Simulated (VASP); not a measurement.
# TiHg (Pmmm) in VASP: a series of runs

The runs below take TiHg through single point, with r2SCAN.

Everything below comes from runs of VASP 6.6.1. Logs are shortened: lines on timing, memory, paths and dates and some standing lists are left out, and cuts for length are marked.

### 1 The cell of the first run

Symmetry: Pmmm, No. 47, orthorhombic system. Conventional cell: a = 2.955 Å, b = 2.992 Å, c = 4.119 Å, α = 90.00°, β = 90.00°, γ = 90.00°. Ti (site symmetry mmm) has 8 Hg at 2.94 Å and 4 Ti at 2.96 to 2.99 Å within 3.9 Å. Hg (site symmetry mmm) has 8 Ti at 2.94 Å and 4 Hg at 2.96 to 2.99 Å within 3.9 Å.

### 2 Single point, r2SCAN (uniaxial strain along a: -1.0 %)

Contents of POSCAR:

```
TiHg
1.0
    2.9550564335      0.0000000000      0.0000000000
    0.0000000000      2.9923677521      0.0000000000
    0.0000000000      0.0000000000      4.1188941033
Ti Hg
1 1
Direct
    0.5000000000      0.5000000000      0.5000000000
    0.0000000000      0.0000000000      0.0000000000
```

Contents of INCAR.step1:

```
SYSTEM = TiHg
PREC     = Accurate       ! precision mode
ENCUT    = 520            ! plane-wave cutoff, eV
ISMEAR   = 0              ! smearing method
SIGMA    = 0.1            ! smearing width, eV
LREAL    = .FALSE.        ! projectors in reciprocal space
LASPH    = .TRUE.         ! aspherical terms in the spheres
NELM     = 80             ! most SCF steps
NBANDS   = 19             ! bands
GGA      = PE             ! functional
ALGO     = Normal         ! electronic algorithm
EDIFF    = 1E-4           ! SCF threshold, eV
LWAVE    = .TRUE.         ! write WAVECAR
LCHARG   = .FALSE.        ! write CHGCAR
```

Contents of INCAR.step2:

```
SYSTEM = TiHg
PREC     = Accurate       ! precision mode
ENCUT    = 520            ! plane-wave cutoff, eV
EDIFF    = 1E-6           ! SCF threshold, eV
ISMEAR   = 0              ! smearing method
SIGMA    = 0.1            ! smearing width, eV
LREAL    = .FALSE.        ! projectors in reciprocal space
LASPH    = .TRUE.         ! aspherical terms in the spheres
NELM     = 80             ! most SCF steps
ALGO     = Normal         ! electronic algorithm
ISIF     = 2              ! what is computed and relaxed
LWAVE    = .FALSE.        ! write WAVECAR
LCHARG   = .FALSE.        ! write CHGCAR
METAGGA  = R2SCAN         ! meta-GGA
LMIXTAU  = .TRUE.       
NBANDS   = 19             ! bands
ISTART   = 1
```

Contents of KPOINTS:

```
regular mesh
0
G
  14 14 10
  0 0 0
```

Potentials or basis: VASP PAW PBE potentials, release 64 (Ti_sv, Hg).

The run is started by

```bash
$ cat potpaw_PBE.64/Ti_sv/POTCAR potpaw_PBE.64/Hg/POTCAR > POTCAR
$ cp INCAR.step1 INCAR
$ mpirun -np 1 vasp_std > vasp.out
$ cp INCAR.step2 INCAR
$ mpirun -np 1 vasp_std > vasp.out
```

OUTCAR:

```text
SYSTEM = TiHg
   PREC = Accurate
   ENCUT = 520
   EDIFF = 1E-6
   ISMEAR = 0
   LREAL = .FALSE.
   LASPH = .TRUE.
   NELM = 80
   ISIF = 2
   METAGGA = R2SCAN
   ISTART = 1

 ion  position               nearest neighbor table
   1  0.500  0.500  0.500-   2 2.94   2 2.94   2 2.94   2 2.94   2 2.94   2 2.94   2 2.94   2 2.94

   2  0.000  0.000  0.000-   1 2.94   1 2.94   1 2.94   1 2.94   1 2.94   1 2.94   1 2.94   1 2.94

  LATTYP: Found a simple orthorhombic cell.
 ALAT       =     2.9550564335
 B/A-ratio  =     1.0126262626
 C/A-ratio  =     1.3938461738

  Lattice vectors:

 A1 = (   2.9550564335,   0.0000000000,   0.0000000000)
 A2 = (   0.0000000000,   2.9923677521,   0.0000000000)
 A3 = (   0.0000000000,   0.0000000000,   4.1188941033)

Analysis of symmetry for initial positions (statically):
=====================================================================
 Subroutine PRICEL returns:
 Original cell was already a primitive cell.

 Routine SETGRP: Setting up the symmetry group for a
 simple orthorhombic supercell.

 Subroutine GETGRP returns: Found  8 space group operations
 (whereof  8 operations were pure point group operations)
 out of a pool of  8 trial point group operations.

The static configuration has the point symmetry D_2h.

Analysis of symmetry for dynamics (positions and initial velocities):
=====================================================================
 Subroutine PRICEL returns:
 Original cell was already a primitive cell.

 Routine SETGRP: Setting up the symmetry group for a
 simple orthorhombic supercell.

 Subroutine GETGRP returns: Found  8 space group operations
 (whereof  8 operations were pure point group operations)
 out of a pool of  8 trial point group operations.

The dynamic configuration has the point symmetry D_2h.

 Subroutine INISYM returns: Found  8 space group operations
 (whereof  8 operations are pure point group operations),
 and found     1 'primitive' translations

----------------------------------------------------------------------------------------

                                     Primitive cell

  volume of cell :      36.4218

  direct lattice vectors                    reciprocal lattice vectors
     2.955056433  0.000000000  0.000000000     0.338403013  0.000000000  0.000000000
     0.000000000  2.992367752  0.000000000     0.000000000  0.334183524  0.000000000
     0.000000000  0.000000000  4.118894103     0.000000000  0.000000000  0.242783615

  length of vectors
     2.955056433  2.992367752  4.118894103     0.338403013  0.334183524  0.242783615

  position of ions in fractional coordinates (direct lattice)
     0.500000000  0.500000000  0.500000000
     0.000000000  0.000000000  0.000000000

  ion indices of the primitive-cell ions
   primitive index   ion index
                 1           1
                 2           2

----------------------------------------------------------------------------------------

 KPOINTS: regular mesh

Automatic generation of k-mesh.
 Grid dimensions read from file:
 generate k-points for:   14   14   10

 Generating k-lattice:

  Cartesian coordinates                     Fractional coordinates (reciprocal lattice)
     0.024171644  0.000000000  0.000000000     0.071428571  0.000000000  0.000000000
     0.000000000  0.023870252  0.000000000     0.000000000  0.071428571  0.000000000
     0.000000000  0.000000000  0.024278361     0.000000000  0.000000000  0.100000000

  Length of vectors
     0.024171644  0.023870252  0.024278361

  Shift w.r.t. Gamma in fractional coordinates (k-lattice)
     0.000000000  0.000000000  0.000000000

 Subroutine IBZKPT returns following result:
 ===========================================

 Found    384 irreducible k-points:

 Following reciprocal coordinates:
            Coordinates               Weight
  0.000000  0.000000  0.000000      1.000000
  0.071429  0.000000  0.000000      2.000000
  0.142857  0.000000  0.000000      2.000000
  0.214286  0.000000  0.000000      2.000000
  0.285714  0.000000  0.000000      2.000000
  0.357143  0.000000  0.000000      2.000000
[... 16 lines left out ...]
  0.428571  0.142857  0.000000      4.000000
  0.500000  0.142857  0.000000      2.000000
 [... further k-points ...]
   k-points           NKPTS =    384   k-points in BZ     NKDIM =    384   number of bands    NBANDS=     19
   number of dos      NEDOS =    301   number of ions     NIONS =      2
   total plane-waves  NPLWV =  18432
   dimension x,y,z NGX =    24 NGY =   24 NGZ =   32
   dimension x,y,z NGXF=    48 NGYF=   48 NGZF=   64
   ions per type =               1   1
   NGX,Y,Z   is equivalent  to a cutoff of  13.50, 13.33, 12.92 a.u.
   NGXF,Y,Z  is equivalent  to a cutoff of  27.00, 26.67, 25.83 a.u.
 SYSTEM =  TiHg
   PREC   = accura    normal or accurate (medium, high low for compatibility)
   ISTART =      1    job   : 0-new  1-cont  2-samecut
   ICHARG =      0    charge: 1-file 2-atom 10-const
   ISPIN  =      1    spin polarized calculation?
   LNONCOLLINEAR =      F non collinear calculations
   LSORBIT =      F    spin-orbit coupling
   LASPH  =      T    aspherical Exc in radial PAW
   ENCUT  =  520.0 eV  38.22 Ry    6.18 a.u.   5.49  5.56  7.66*2*pi/ulx,y,z
   NELM   =     80;   NELMIN=  2; NELMDL=  0     # of ELM steps
   EDIFF  = 0.1E-05   stopping-criterion for ELM
   LREAL  =      F    real-space projection
   EDIFFG = 0.1E-04   stopping-criterion for IOM
   NSW    =      0    number of steps for IOM
   IBRION =     -1    ionic relax: 0-MD 1-quasi-New 2-CG
   NFREE  =      0    steps in history (QN), initial steepest desc. (CG)
   ISIF   =      2    stress and relaxation
   ISYM   =      2    0-nonsym 1-usesym 2-fastsym
   POTIM  = 0.5000    time-step for ionic-motion
   TEBEG  =    0.0;   TEEND  =   0.0 temperature during run
   PSTRESS=    0.0 pullay stress
   NELECT =      24.0000    total number of electrons
   NUPDOWN=      -1.0000    fix difference up-down
   EMIN   =  10.00;   EMAX   =-10.00  energy-range for DOS
   EFERMI =   0.00;   METHOD = LEGACY
   ISMEAR =     0;   SIGMA  =   0.10  broadening in eV -4-tet -1-fermi 0-gaus
   EFERMI_NEDOS =   21; number of points for ismear=-14 and -15
   IALGO  =     38    algorithm
   IMIX   =      4    mixing-type and parameters
     AMIX     =   0.40;   BMIX     =  1.00
     AMIX_MAG =   1.60;   BMIX_MAG =  1.00
  volume/ion in A,a.u.               =      18.21       122.89
  Fermi-wavevector in a.u.,A,eV,Ry     =   1.424595  2.692094 27.612633  2.029471
  Thomas-Fermi vector in A             =   2.545069
   LORBIT       =      0    0 simple, 1 ext, 2 COOP (PROOUT), +10 PAW based schemes
   METAGGA = R2SCAN    functional components
   LHFCALC =     F    Hartree Fock is set to
   AEXX    =    0.0000 exact exchange contribution
   IVDW    =     0    specifies the selected vdW correction
   LEPSILON=     F    determine dielectric tensor
   LRPA    =     F    only Hartree local field effects (RPA)
 non-spin polarized calculation
 Gauss-broadening in eV      SIGMA  =   0.10
  energy-cutoff  :      520.00
  volume of cell :       36.42
 maximum number of plane-waves:      1001
 NGX is ok and might be reduce to    24
   NGX = 11   NGY = 11   NGZ = 15

 number of electron      23.9999996 magnetization

 Free energy of the ion-electron system (eV)
  ---------------------------------------------------
  ext. energy  EPLUGINS =         0.00000000
  ---------------------------------------------------
  free energy    TOTEN  =       -62.41180262 eV

  energy without entropy =      -62.40149748  energy(sigma->0) =      -62.40665005

 E-fermi :   6.4698     XC(G=0): -12.7700

 val. band max:        6.4623103271   @ k =   0.0714   0.2857   0.0000
 cond. band min:       6.4803531243   @ k =   0.4286   0.4286   0.0000
 fundamental gap:      0.0180427972
 Fermi energy:         6.4698131541

 k-point     1 :       0.0000    0.0000    0.0000
  band No.  band energies     occupation
      1     -52.9897      2.00000
      2     -28.3938      2.00000
      3     -27.9683      2.00000
      4     -27.9331      2.00000
      5      -3.4804      2.00000
      6      -2.6573      2.00000
[... 11 lines left out ...]
     18      15.6948      0.00000
     19      16.1569      0.00000

 k-point     2 :       0.0714    0.0000    0.0000
  band No.  band energies     occupation
      1     -52.9879      2.00000
      2     -28.3922      2.00000
      3     -27.9669      2.00000
      4     -27.9495      2.00000
      5      -3.3620      2.00000
      6      -2.6060      2.00000
[... 11 lines left out ...]
     18      15.5235      0.00000
     19      15.9126      0.00000

 k-point     3 :       0.1429    0.0000    0.0000
  band No.  band energies     occupation
      1     -52.9830      2.00000
      2     -28.3876      2.00000
      3     -27.9954      2.00000
      4     -27.9631      2.00000
      5      -3.0542      2.00000
      6      -2.4170      2.00000
[... 11 lines left out ...]
     18      14.5985      0.00000
     19      16.5284      0.00000

 k-point     4 :       0.2143    0.0000    0.0000
  band No.  band energies     occupation
      1     -52.9759      2.00000
      2     -28.3811      2.00000
      3     -28.0612      2.00000
      4     -27.9577      2.00000
      5      -2.7449      2.00000
      6      -1.9376      2.00000
[... 407 lines left out ...]
     18      14.1902      0.00000
     19      16.9536      0.00000

 k-point    23 :       0.4286    0.1429    0.0000
  band No.  band energies     occupation
      1     -52.9503      2.00000
      2     -28.3564      2.00000
      3     -28.2351      2.00000
      4     -27.9946      2.00000
      5      -1.9269      2.00000
      6      -1.9008      2.00000
[... 11 lines left out ...]
     18      14.7109      0.00000
     19      17.7693      0.00000

 k-point    24 :       0.5000    0.1429    0.0000
  band No.  band energies     occupation
      1     -52.9485      2.00000
      2     -28.3547      2.00000
      3     -28.2508      2.00000
      4     -27.9931      2.00000
      5      -1.9479      2.00000
      6      -1.8929      2.00000
[... 11 lines left out ...]
     18      15.6294      0.00000
     19      16.7793      0.00000

 [... further k-points ...]

------------------------ aborting loop because EDIFF is reached ----------------------------------------

  FORCE on cell =-STRESS in cart. coord.  units (eV):
  Direction    XX          YY          ZZ          XY          YZ          ZX
  --------------------------------------------------------------------------------------
  -------------------------------------------------------------------------------------
  Total        0.5076938      0.2255950      0.2234254      0.0000000      0.0000000      0.0000000
  in kB       22.3332081      9.9238154      9.8283755      0.0000000      0.0000000      0.0000000
  external PRESSURE =      14.0284663 kB  Pullay stress =       0.0000000 kB

 VOLUME and BASIS-vectors are now :
 -----------------------------------------------------------------------------
  energy-cutoff  :      520.00
  volume of cell :       36.42
      direct lattice vectors                 reciprocal lattice vectors
     2.955056433  0.000000000  0.000000000     0.338403013  0.000000000  0.000000000
     0.000000000  2.992367752  0.000000000     0.000000000  0.334183524  0.000000000
     0.000000000  0.000000000  4.118894103     0.000000000  0.000000000  0.242783615

 POSITION                                       TOTAL-FORCE (eV/Angst)
 -----------------------------------------------------------------------------------
      1.47753      1.49618      2.05945         0.000000      0.000000      0.000000
      0.00000      0.00000      0.00000         0.000000      0.000000      0.000000
 -----------------------------------------------------------------------------------
    total drift:                                0.000000      0.000000     -0.000000

  FREE ENERGIE OF THE ION-ELECTRON SYSTEM (eV)
  ---------------------------------------------------
  free  energy   TOTEN  =       -62.4118026191 eV

  energy  without entropy=      -62.4014974760  energy(sigma->0) =      -62.40665005
```

Wall time 3.7 min (1 thread of Intel Xeon 6975P-C (Granite Rapids), shared host); peak memory 0.38 GiB.

Results:

| Quantity | Value |
| --- | --- |
| Free energy | -62.4118 eV |
| Pressure | 1.4 GPa |
| Band gap on the k mesh | zero (bands 12 and 13 overlap by 1.21 eV) |

Caveat: the cell differs from its parent crystal (uniaxial strain along a: -1.0 %); the PAW data sets were made with another functional, which shifts forces and pressure a little; spin-orbit coupling is left out, which moves the levels of the heavy elements.

### 3 Single point, r2SCAN (uniaxial strain along a: -1.0 %, then relaxed in part)

Contents of POSCAR:

```
TiHg
1.0
    2.9550564335      0.0000000000      0.0000000000
    0.0000000000      2.9915252828      0.0000000000
    0.0000000000      0.0000000000      4.1272781885
Ti Hg
1 1
Direct
    0.5000000000      0.5000000000      0.5000000000
    0.0000000000      0.0000000000      0.0000000000
```

Contents of INCAR.step1:

```
  ALGO = Normal
  EDIFF = 1E-4
  ENCUT = 520
  GGA = PE
  ISMEAR = 0
  LASPH = T
  LCHARG = F
  LREAL = F
  LWAVE = T
  NBANDS = 19
  NELM = 80
  PREC = Accurate
  SIGMA = 0.1
```

Contents of INCAR.step2:

```
  ALGO = Normal
  EDIFF = 1E-6
  ENCUT = 520
  ISIF = 2
  ISMEAR = 0
  ISTART = 1
  LASPH = T
  LCHARG = F
  LMIXTAU = T
  LREAL = F
  LWAVE = F
  METAGGA = R2SCAN
  NBANDS = 19
  NELM = 80
  PREC = Accurate
  SIGMA = 0.1
```

Contents of KPOINTS:

```
k-points
0
Gamma
  14 14 10
```

Potentials or basis: VASP PAW PBE potentials, release 64 (Ti_sv, Hg).

The run is started by

```bash
$ cat potpaw_PBE.64/Ti_sv/POTCAR potpaw_PBE.64/Hg/POTCAR > POTCAR
$ cp INCAR.step1 INCAR
$ mpirun -np 1 vasp_std > vasp.out
$ cp INCAR.step2 INCAR
$ mpirun -np 1 vasp_std > vasp.out
```

Run time: 3.8 min. Hardware: 1 thread of Intel Xeon 6975P-C (Granite Rapids), shared host; peak memory 0.38 GiB.

The run converged. Its results:

- Free energy: -62.4122 eV
- Pressure: 1.2 GPa
- Band gap on the k mesh: zero (bands 12 and 13 overlap by 1.20 eV)

Stress tensor (GPa, compression positive):
```
2.05 0.00 0.00
0.00 0.82 0.00
0.00 0.00 0.66
```

Levels at points of the mesh, in eV from the Fermi level:
```tsv
k point	band 8	band 9	band 10	band 11	band 12	band 13	band 14	band 15	band 16	band 17
(0.00, 0.00, 0.00)	-7.40	-7.34	-6.87	-0.60	-0.37	0.78	2.09	2.15	2.93	7.44
(0.50, 0.00, 0.00)	-7.66	-7.19	-3.84	-3.51	-1.21	-0.36	1.49	1.93	3.86	7.98
(0.00, 0.50, 0.00)	-7.57	-7.16	-3.91	-3.71	-1.22	-0.43	1.61	1.99	3.75	7.87
(0.50, 0.50, 0.00)	-7.84	-6.10	-2.06	0.30	0.36	1.19	1.24	1.66	3.39	4.55
(0.00, 0.00, 0.50)	-7.30	-6.95	-6.85	-5.05	-0.85	0.74	1.38	1.49	2.88	12.57
(0.50, 0.00, 0.50)	-7.32	-7.31	-3.64	-1.85	-0.92	-0.30	1.92	2.13	2.14	3.70
(0.00, 0.50, 0.50)	-7.35	-7.27	-3.81	-1.92	-1.04	-0.39	2.02	2.09	2.19	3.67
(0.50, 0.50, 0.50)	-7.12	-6.10	-2.10	-1.73	-1.71	1.53	1.78	3.39	5.80	5.89
```

Caveat: the cell differs from its parent crystal (uniaxial strain along a: -1.0 %, then relaxed in part); the PAW data sets were made with another functional, which shifts forces and pressure a little; spin-orbit coupling is left out, which moves the levels of the heavy elements.

The gap in the log of VASP goes by the Fermi energy; the results here count the filled bands.